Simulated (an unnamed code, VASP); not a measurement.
# WS2: VASP beside the unnamed code, part 2 of 2

One calculation is typed for both programs; each brings its own data sets. How far apart do they land? The cell is taken from a series of runs on this material, whose earlier steps may have relaxed, scaled, displaced or heated it; both programs get it as it stands.

VASP 6.6.1 and the unnamed code.

So far: The starting structure; the unnamed code: single point, PBE; VASP: single point, PBE; Comparison; VASP: single point, r2SCAN; the unnamed code: single point, r2SCAN.

**7. Comparison**

What differs besides the data sets and the points named for the pairs above, as far as they apply: VASP keeps PBE cores, the unnamed code makes them for the functional; the data sets hold 26 valence electrons in the unnamed code (on its default PAW (the set named soft_2) files) and 18 in VASP; the cutoff is 500 eV in the unnamed code and 580 eV in VASP. Total energies have different zeros and are not compared.

Both answers:

```csv
quantity,unnamed code,VASP,difference
gap on the k mesh (eV),2.127,2.136,-0.009
```

A gap on the mesh is an upper bound, since the band edges may lie between its points; neither run holds spin-orbit coupling, which can move the band edges of a compound of W. Where the cell holds vacuum, a pressure given here is an average over it and none of the material.

**8. The unnamed code: single point, PBE, spin-orbit coupling**

A single point takes one fixed geometry, so differences don't come from the geometry; what else differs is listed under the comparison.

The cell is taken from a series of runs on this material, whose earlier steps may have relaxed, scaled, displaced or heated it; both programs get it as it stands.

input.yaml reads:

```yaml
crystal:
  lattice:
    - [3.1883564018, -2.9e-09, 0.0]
    - [1.5941782034, 2.7611976389, 0.0]
    - [0.0, 0.0, 18.14]
  atoms:
    - { symbol: W, position: [0.6666666667, 0.6666666667, 0.5000003343] }
    - { symbol: S, position: [0.0, 0.0, 0.4134561633] }
    - { symbol: S, position: [0.0, 0.0, 0.5865438367] }
kpoints:
  mp_grid: { grid: [10, 10, 1] }
scf:
  occupations: { method: fixed }
hamiltonian:
  xc: pbe
  pseudopotentials: { kind: paw_fr }
magnetization:
  noncollinear: true
  spin_orbit: true
output:
  optics:
    e_range: [0, 15]
    de: 0.05
    sigma: 0.1
    nscf_kmesh: { grid: [18, 18, 1] }
    bands: { spectra_wanted_up_to: 15 }
```

Command:

```bash
$ dft run input.yaml --threads 4 --pin off --max-ram 8192MiB --backend cpu --events-out ev --progress --plain --runs-dir out
```

Numbers of over 12 decimals in the logs are rounded to 6 here.

The program printed:

```text
[...]
non-collinear run that drives no moment, with spin-orbit: no starting moment large enough to seed its density (crystal.atoms[].spin), no starting occupations that ask for one, no magnetisation constraint and no magnetic field, so the semilocal B_xc is pinned to zero
Crystal: 3 atoms, lattice volume = 159.699 Å³
Basis set: ecut = 420 eV, 3145 PW (Γ)
[...]
k-point 0: bands = [... 22 lower, -1.6265, -1.6265, -0.1165, -0.1165, 2.6799, 2.6799, 2.7139, 2.7139, ... 4 higher]
  k-point 1: bands = [... 22 lower, -1.4938, -1.4938, -0.2126, -0.2126, 2.4492, 2.4492, 2.6883, 2.6883, ... 4 higher]
  k-point 2: bands = [... 22 lower, -1.5937, -1.5937, -0.6325, -0.6325, 2.1152, 2.1152, 2.5493, 2.5493, ... 4 higher]
  k-point 13: bands = [... 22 lower, -2.4053, -2.3537, -0.4529, -0.0676, 1.8255, 1.9043, 3.2171, 3.2533, ... 4 higher]
[key lines of the parts left out:]
SCF converged after 10 iterations
Magnetization: |M| = 0.0000 μB,  M = (+0.0000, +0.0000, +0.0000) μB
Free energy (F): -12216.042820 eV
Fermi energy:    -0.067563 eV
```

It took 44 s on 4 threads of AMD EPYC 9R45 (Zen 5), shared host; peak memory 2 GiB.

**9. VASP: single point, PBE, spin-orbit coupling**

The same cell, functional and mesh now go to VASP, with its own data sets.

INCAR reads:

```
SYSTEM = WS2
PREC = Accurate
ENCUT = 520
EDIFF = 1E-06
NELM = 200
ISMEAR = 0
SIGMA = 0.01
LREAL = .FALSE.
ALGO = Normal
GGA = PE
LNONCOLLINEAR = .TRUE.
MAGMOM = 0 0 0 0 0 0 0 0 0
NBANDS = 30
GGA_COMPAT = .FALSE.
LASPH = .TRUE.
LSORBIT = .TRUE.
LMAXMIX = 4
LORBIT = 11
LWAVE = .FALSE.
LCHARG = .FALSE.
ISIF = 2
EFERMI = MIDGAP
KPAR = 2
```

POSCAR reads:

```
WS2
1.0
    3.1883564018     -0.0000000029      0.0000000000
    1.5941782034      2.7611976389      0.0000000000
    0.0000000000      0.0000000000     18.1400000000
W S
1 2
Direct
    0.6666666667      0.6666666667      0.5000003343
    0.0000000000      0.0000000000      0.4134564976
    0.0000000000      0.0000000000      0.5865441710
```

KPOINTS reads:

```
Automatic mesh
0
Gamma
10 10 1
0 0 0
```

The projector-augmented-wave data sets are W and S (PBE family, release 64).

Command:

```bash
$ mpirun -np 2 vasp_ncl
```

The program printed:

```text
[... set-up lines as in an earlier step ...]
 entering main loop
       N       E                     dE             d eps       ncg     rms          rms(c)
DAV:   1     0.129876306101E+03    0.12988E+03   -0.63240E+03  1320   0.913E+02
DAV:   2    -0.781983747806E+01   -0.13770E+03   -0.12989E+03  1918   0.194E+02
DAV:   3    -0.248967164526E+02   -0.17077E+02   -0.16891E+02  1768   0.740E+01
DAV:   4    -0.253359636087E+02   -0.43925E+00   -0.43694E+00  1798   0.140E+01
[...]
DAV:  16    -0.238835847863E+02   -0.43397E-04   -0.15925E-05  1604   0.161E-02    0.187E-02
DAV:  17    -0.238836141959E+02   -0.29410E-04   -0.57799E-06  1620   0.931E-03    0.737E-03
DAV:  18    -0.238836134164E+02    0.77943E-06   -0.20480E-06  1474   0.494E-03
   1 F= -.23883613E+02 E0= -.23883613E+02  d E =0.000000E+00  mag=    -0.0000     0.0000    -0.0000
```

Hardware: 2 MPI ranks of AMD EPYC 9R45 (Zen 5), shared host.

From OUTCAR (step 9):

```text
  Total       -0.2731803     -0.2731803     -0.1742005      0.0000000      0.0000000      0.0000000
  in kB       -2.7406797     -2.7406797     -1.7476652      0.0000000      0.0000000      0.0000000
  external PRESSURE =      -2.4096749 kB  Pullay stress =       0.0000000 kB

 POSITION                                       TOTAL-FORCE (eV/Angst)
 -----------------------------------------------------------------------------------
      3.18836      1.84080      9.07001        -0.000000      0.000000      0.000000
      0.00000      0.00000      7.50010         0.000000     -0.000000      0.047130
      0.00000      0.00000     10.63991         0.000000     -0.000000     -0.047130
 -----------------------------------------------------------------------------------
    total drift:                               -0.000000     -0.000000     -0.010962

  FREE ENERGIE OF THE ION-ELECTRON SYSTEM (eV)
  ---------------------------------------------------
  free  energy   TOTEN  =       -23.8836134164 eV

  energy  without entropy=      -23.8836134164  energy(sigma->0) =      -23.88361342

 magnetization (x)
# of ion       s       p       d       tot
------------------------------------------
    1        0.000   0.000   0.000   0.000
    2       -0.000   0.000   0.000   0.000
    3        0.000  -0.000   0.000  -0.000
--------------------------------------------------
tot          0.000   0.000   0.000   0.000

 magnetization (y)
# of ion       s       p       d       tot
------------------------------------------
    1       -0.000   0.000   0.000   0.000
    2        0.000   0.000   0.000   0.000
    3       -0.000   0.000   0.000   0.000
--------------------------------------------------
tot         -0.000   0.000   0.000   0.000

 magnetization (z)
# of ion       s       p       d       tot
------------------------------------------
    1       -0.000   0.000  -0.000  -0.000
    2        0.000  -0.000   0.000  -0.000
    3        0.000  -0.000   0.000  -0.000
--------------------------------------------------
tot          0.000  -0.000  -0.000  -0.000

[... 3 further parts left out ...]
[key lines of the parts left out:]
E-fermi :  -0.9012
```

**10. Comparison**

What differs besides the data sets and the points named for the pairs above, as far as they apply: spin-orbit coupling enters by fully relativistic files in the unnamed code and inside the spheres in VASP; the data sets hold 26 valence electrons in the unnamed code (on its fully relativistic PAW (standard-fr) files) and 18 in VASP. Total energies have different zeros and are not compared.

Both answers:

```csv
quantity,unnamed code,VASP,difference
gap on the k mesh (eV),1.893,1.878,+0.015
```

A gap on the mesh is an upper bound, since the band edges may lie between its points. Where the cell holds vacuum, a pressure given here is an average over it and none of the material.

**11. Outcome**

```
difference in gap on the k mesh (single point, PBE)                      : -0.0047 eV
difference in gap on the k mesh (single point, r2SCAN)                   : -0.0093 eV
difference in gap on the k mesh (single point, PBE, spin-orbit coupling) : 0.015 eV
```

In words: The difference in gap on the k mesh is 0.015 eV (single point, PBE, spin-orbit coupling), within the 0.08 eV picked in this series as the mark of a large difference. The data sets hold unlike numbers of valence electrons (26 in the unnamed code and 18 in VASP), so part of the differences may come from the potentials. Such differences can come from data sets, numerical settings and the points named under the comparisons, not from the functional's error against experiment.

[Lines on the potential files, build, host, timing and source positions are cut from VASP's logs without a mark.]

[Logs are printed without paths, hosts, clocks, repeated set-up lines and the standing remarks that a program may print on its own settings, such as how far it seeks lower states.]

[Hosts, paths, dates, database ids (printed as entryN), source tags and the programs' standing remarks are cut or masked in the printed files.]

[VASP runs that did not converge can be left out without a line of their own.]
